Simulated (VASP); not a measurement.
# Si18CN23 (a cell with a defect) in VASP: notebook, part 2 of 5

VASP 6.6.1. The steps go on from the part before.

### 3 Electric field gradients, PBE

Input file INCAR:

```
SYSTEM = Si18CN23
PREC = Accurate
ENCUT = 520
EDIFF = 1E-8
ISMEAR = -1
SIGMA = 0.01
LREAL = Auto
LASPH = .True.
NELM = 100
ALGO = Fast
ISIF = 2
LWAVE = .False.
LCHARG = .False.
GGA = PE
LEFG = .True.
NELECT = 192.0
NBANDS = 122
```

Input file KPOINTS:

```
regular mesh
0
Gamma
  3 3 2
  0 0 0
```

Input file POSCAR:

```
Si18CN23
1.0
    7.6044000000      0.0000000000      0.0000000000
   -3.8022000000      6.5856035805      0.0000000000
    0.0000000000      0.0000000000      8.7189000000
Si N C
18 23 1
Direct
    0.7684770000      0.1745570000      0.0833333333
    0.7684770000      0.1745570000      0.4166666667
    0.7684770000      0.1745570000      0.7500000000
    0.5939200000      0.7684770000      0.2500000000
    0.5939200000      0.7684770000      0.5833333333
    0.5939200000      0.7684770000      0.9166666667
    0.8254430000      0.5939200000      0.0833333333
    0.8254430000      0.5939200000      0.4166666667
    0.8254430000      0.5939200000      0.7500000000
    0.2315230000      0.8254430000      0.2500000000
    0.2315230000      0.8254430000      0.5833333333
    0.2315230000      0.8254430000      0.9166666667
    0.4060800000      0.2315230000      0.0833333333
    0.4060800000      0.2315230000      0.4166666667
    0.4060800000      0.2315230000      0.7500000000
    0.1745570000      0.4060800000      0.2500000000
    0.1745570000      0.4060800000      0.5833333333
    0.1745570000      0.4060800000      0.9166666667
    0.0305000000      0.3302400000      0.0833333333
    0.0305000000      0.3302400000      0.4166666667
    0.0305000000      0.3302400000      0.7500000000
    0.7002600000      0.0305000000      0.2500000000
    0.7002600000      0.0305000000      0.5833333333
    0.7002600000      0.0305000000      0.9166666667
    0.6697600000      0.7002600000      0.0833333333
    0.6697600000      0.7002600000      0.4166666667
    0.6697600000      0.7002600000      0.7500000000
    0.9695000000      0.6697600000      0.2500000000
    0.9695000000      0.6697600000      0.5833333333
    0.9695000000      0.6697600000      0.9166666667
    0.2997400000      0.9695000000      0.0833333333
    0.2997400000      0.9695000000      0.4166666667
    0.2997400000      0.9695000000      0.7500000000
    0.3302400000      0.2997400000      0.2500000000
    0.3302400000      0.2997400000      0.5833333333
    0.3302400000      0.2997400000      0.9166666667
    0.6666666667      0.3333333333      0.4166666667
    0.6666666667      0.3333333333      0.7500000000
    0.3333333333      0.6666666667      0.2500000000
    0.3333333333      0.6666666667      0.5833333333
    0.3333333333      0.6666666667      0.9166666667
    0.6666666667      0.3333333333      0.0833333333
```

Potentials or basis: VASP PAW PBE potentials, release 64 (Si, N, C).

Started as:

```console
cat potpaw_PBE.64/Si/POTCAR potpaw_PBE.64/N/POTCAR potpaw_PBE.64/C/POTCAR > POTCAR
mpirun -np 1 vasp_std > vasp.out
```

OUTCAR:

```text
SYSTEM = Si18CN23
   PREC = Accurate
   ENCUT = 520
   EDIFF = 1E-8
   ISMEAR = -1
   LREAL = Auto
   LASPH = .True.
   NELM = 100
   ISIF = 2
   GGA = PE
   NELECT = 192.0

 ion  position               nearest neighbor table
   1  0.768  0.175  0.083-  42 1.73  24 1.74  22 1.74  19 1.74   3 2.91   2 2.91   7 3.00  13 3.00
                             6 3.05  18 3.05   4 3.05  16 3.05
   2  0.768  0.175  0.417-  37 1.73  23 1.74  22 1.74  20 1.74   3 2.91   1 2.91   8 3.00  14 3.00
                             5 3.05  17 3.05   4 3.05  16 3.05
   3  0.768  0.175  0.750-  38 1.73  24 1.74  23 1.74  21 1.74   1 2.91   2 2.91   9 3.00  15 3.00
                             5 3.05   6 3.05  17 3.05  18 3.05
   4  0.594  0.768  0.250-  39 1.73  26 1.74  25 1.74  22 1.74   5 2.91   6 2.91  16 3.00  10 3.00
                             1 3.05   2 3.05   7 3.05   8 3.05
   5  0.594  0.768  0.583-  40 1.73  26 1.74  27 1.74  23 1.74   4 2.91   6 2.91  17 3.00  11 3.00
                             2 3.05   8 3.05   3 3.05   9 3.05
   6  0.594  0.768  0.917-  41 1.73  25 1.74  27 1.74  24 1.74   4 2.91   5 2.91  18 3.00  12 3.00
                             1 3.05   7 3.05   3 3.05   9 3.05
   7  0.825  0.594  0.083-  42 1.73  30 1.74  28 1.74  25 1.74   9 2.91   8 2.91   1 3.00  13 3.00
                            12 3.05   6 3.05  10 3.05   4 3.05
   8  0.825  0.594  0.417-  37 1.73  29 1.74  28 1.74  26 1.74   9 2.91   7 2.91   2 3.00  14 3.00
                            11 3.05   5 3.05  10 3.05   4 3.05
[... 1042 lines left out ...]
 ion       V_xx      V_yy      V_zz      V_xy      V_xz      V_yz
---------------------------------------------------------------------
   1     -19.979     5.082    14.897    40.374     0.000     0.000
   2       0.057     4.150    -4.207     8.108    -0.070    -3.168
   3       0.057     4.150    -4.207     8.108     0.070     3.168
   4      -0.937     4.343    -3.407    -5.707     2.468    -1.671
   5      -2.444     7.158    -4.715    -5.083    -0.000    -0.000
   6      -0.937     4.343    -3.407    -5.707    -2.468     1.671
[... 34 lines left out ...]
  41      22.654    22.655   -45.309     0.001     0.000     0.000
  42       4.282     4.282    -8.564    -0.000     0.000     0.000
---------------------------------------------------------------------

 Electric field gradients after diagonalization (V/A^2)
 (convention: |V_zz| > |V_xx| > |V_yy|)
----------------------------------------------------------------------
 ion       V_xx      V_yy      V_zz     asymmetry (V_yy - V_xx)/ V_zz
----------------------------------------------------------------------
   1      34.825    14.897   -49.722       0.401
   2      -7.486    -3.414    10.900       0.374
   3      -7.486    -3.414    10.900       0.374
   4      -5.493    -3.127     8.620       0.274
   5      -4.715    -4.634     9.349       0.009
   6      -5.493    -3.127     8.620       0.274
[... 34 lines left out ...]
  41      22.655    22.654   -45.309       0.000
  42       4.282     4.282    -8.564       0.000
----------------------------------------------------------------------

           NMR quadrupolar parameters

 Cq : quadrupolar parameter    Cq=e*Q*V_zz/h
 eta: asymmetry parameters     (V_yy - V_xx)/ V_zz
 Q  : nuclear electric quadrupole moment in mb (millibarn)
----------------------------------------------------------------------
 ion       Cq(MHz)       eta       Q (mb)
----------------------------------------------------------------------
   1      -0.120       0.401       1.000
   2       0.026       0.374       1.000
   3       0.026       0.374       1.000
   4       0.021       0.274       1.000
   5       0.023       0.009       1.000
   6       0.021       0.274       1.000
[... 34 lines left out ...]
  41      -0.110       0.000       1.000
  42      -0.021       0.000       1.000
----------------------------------------------------------------------
```

stdout:

```text
POSCAR found type information on POSCAR SiN C
 POSCAR found :  3 types and      42 ions
 scaLAPACK will be used
 LDA part: xc-table for (Slater+PW92), standard interpolation
 POSCAR, INCAR and KPOINTS ok, starting setup
 FFT: planning ... GRIDC
 FFT: planning ... GRID_SOFT
 FFT: planning ... GRID
 WAVECAR not read
 entering main loop
 the old and the new charge density differ
 old charge density:   191.00000 new  192.00000
    0.515E+01
ion   1

ion   2
     0.0000353    -0.4743372     0.1388393     0.5127521    -0.0134464     0.0101106
     0.0000487    -0.4743372     0.1388393     0.5127521    -0.0134464     0.0101106
     0.0000670    -0.4743372     0.1388393     0.5127521    -0.0134464     0.0101106
     0.0000923    -0.4743372     0.1388393     0.5127521    -0.0134464     0.0101106

     0.0000353    -6.9155331     2.7267020     3.6840706     0.0124866     1.5513083
     0.0000487    -6.9155257     2.7266990     3.6840670     0.0124866     1.5513065
     0.0000670    -6.9155134     2.7266940     3.6840610     0.0124865     1.5513035
     0.0000923    -6.9154930     2.7266858     3.6840511     0.0124864     1.5512986
[... 108 lines left out ...]
ion  16
     0.0000353     0.1194400     0.0468992     0.5178991     0.1003236    -0.3724073
     0.0000487     0.1194400     0.0468992     0.5178991     0.1003236    -0.3724073
     0.0000670     0.1194400     0.0468992     0.5178991     0.1003236    -0.3724073
     0.0000923     0.1194400     0.0468992     0.5178991     0.1003236    -0.3724073

     0.0000353    -0.2607098     1.1027403     3.1319907     2.2255057    -5.2605264
     0.0000487    -0.2607094     1.1027391     3.1319878     2.2255033    -5.2605208
     0.0000670    -0.2607086     1.1027371     3.1319829     2.2254992    -5.2605115
     0.0
```

Wall time 18 min (1 thread of Intel Xeon Platinum 8259CL at 2.50GHz (Skylake/Cascade Lake), shared host); peak memory 0.66 GiB.

Results:

| Property | Result |
| --- | --- |
| Free energy | -332.4569 eV |
| Largest force | 1.230 eV/Å |
| Band gap on the k mesh | 2.50 eV, direct |

Forces on the atoms (eV/Å):
```
Si  -0.765  0.662  0.000
Si  -0.288  0.080 -0.597
Si  -0.288  0.080  0.597
Si   0.146  0.201 -0.469
Si   0.128 -0.015  0.000
Si   0.146  0.201  0.469
Si  -0.191 -0.993  0.000
Si   0.075 -0.289 -0.597
Si   0.075 -0.289  0.597
Si  -0.247  0.026 -0.469
Si  -0.051  0.118  0.000
Si  -0.247  0.026  0.469
Si   0.955  0.331  0.000
Si   0.213  0.209 -0.597
Si   0.213  0.209  0.597
Si   0.101 -0.227 -0.469
Si  -0.076 -0.103  0.000
Si   0.101 -0.227  0.469
N    1.085  0.143  0.000
N   -0.039  0.005  0.310
N   -0.039  0.005 -0.310
N    0.486 -0.859  0.733
N    0.078 -0.127  0.000
N    0.486 -0.859 -0.733
N   -0.666  0.869  0.000
N    0.015 -0.036  0.310
N    0.015 -0.036 -0.310
N    0.501  0.851  0.733
N    0.071  0.131  0.000
N    0.501  0.851 -0.733
N   -0.419 -1.011  0.000
N    0.024  0.031  0.310
N    0.024  0.031 -0.310
N   -0.987  0.008  0.733
N   -0.149 -0.004  0.000
N   -0.987  0.008 -0.733
N    0.000  0.000  0.633
N    0.000  0.000 -0.633
N    0.000  0.000  0.162
N    0.000  0.000  0.000
N    0.000  0.000 -0.162
C    0.000  0.000  0.000
```

Levels at points of the mesh, in eV from the valence-band top:
```tsv
k point	band 94	band 95	band 96	band 97	band 98	band 99
(0.00, 0.00, 0.00)	-2.12	-2.01	0.00	2.50	2.94	3.06
(0.00, 0.00, 0.50)	-2.09	-1.71	-0.24	2.84	2.84	2.99
```

Electric field gradients, principal values (V/Å²):
```csv
atom,Vxx,Vyy,Vzz
1 Si,14.897,34.825,-49.722
2 Si,-3.414,-7.486,10.900
3 Si,-3.414,-7.486,10.900
4 Si,-3.127,-5.493,8.620
5 Si,-4.634,-4.715,9.349
6 Si,-3.127,-5.493,8.620
7 Si,14.897,34.825,-49.722
8 Si,-3.414,-7.486,10.900
9 Si,-3.414,-7.486,10.900
10 Si,-3.127,-5.493,8.619
11 Si,-4.634,-4.715,9.349
12 Si,-3.127,-5.493,8.619
13 Si,14.897,34.825,-49.722
14 Si,-3.414,-7.486,10.900
15 Si,-3.414,-7.486,10.900
16 Si,-3.127,-5.493,8.620
17 Si,-4.634,-4.715,9.349
18 Si,-3.127,-5.493,8.620
19 N,16.945,29.890,-46.835
20 N,21.123,25.255,-46.378
21 N,21.122,25.257,-46.379
22 N,17.302,27.316,-44.618
23 N,21.724,24.020,-45.745
24 N,17.302,27.316,-44.618
25 N,16.945,29.889,-46.834
26 N,21.123,25.255,-46.378
27 N,21.122,25.256,-46.379
28 N,17.302,27.317,-44.618
29 N,21.724,24.021,-45.745
30 N,17.302,27.316,-44.618
31 N,16.945,29.889,-46.834
32 N,21.123,25.255,-46.378
33 N,21.122,25.256,-46.379
34 N,17.302,27.316,-44.618
35 N,21.724,24.020,-45.745
36 N,17.302,27.316,-44.617
37 N,26.102,26.104,-52.206
38 N,26.102,26.103,-52.204
39 N,22.653,22.654,-45.307
40 N,23.388,23.389,-46.777
41 N,22.654,22.655,-45.309
42 C,4.282,4.282,-8.564
```

Caveat: the cell carries a net charge on a neutralising background, which shifts energy and pressure; the cell is charged against a uniform background, so pressure and absolute levels hang on convention.

(Part 2 of 5 ends here.)
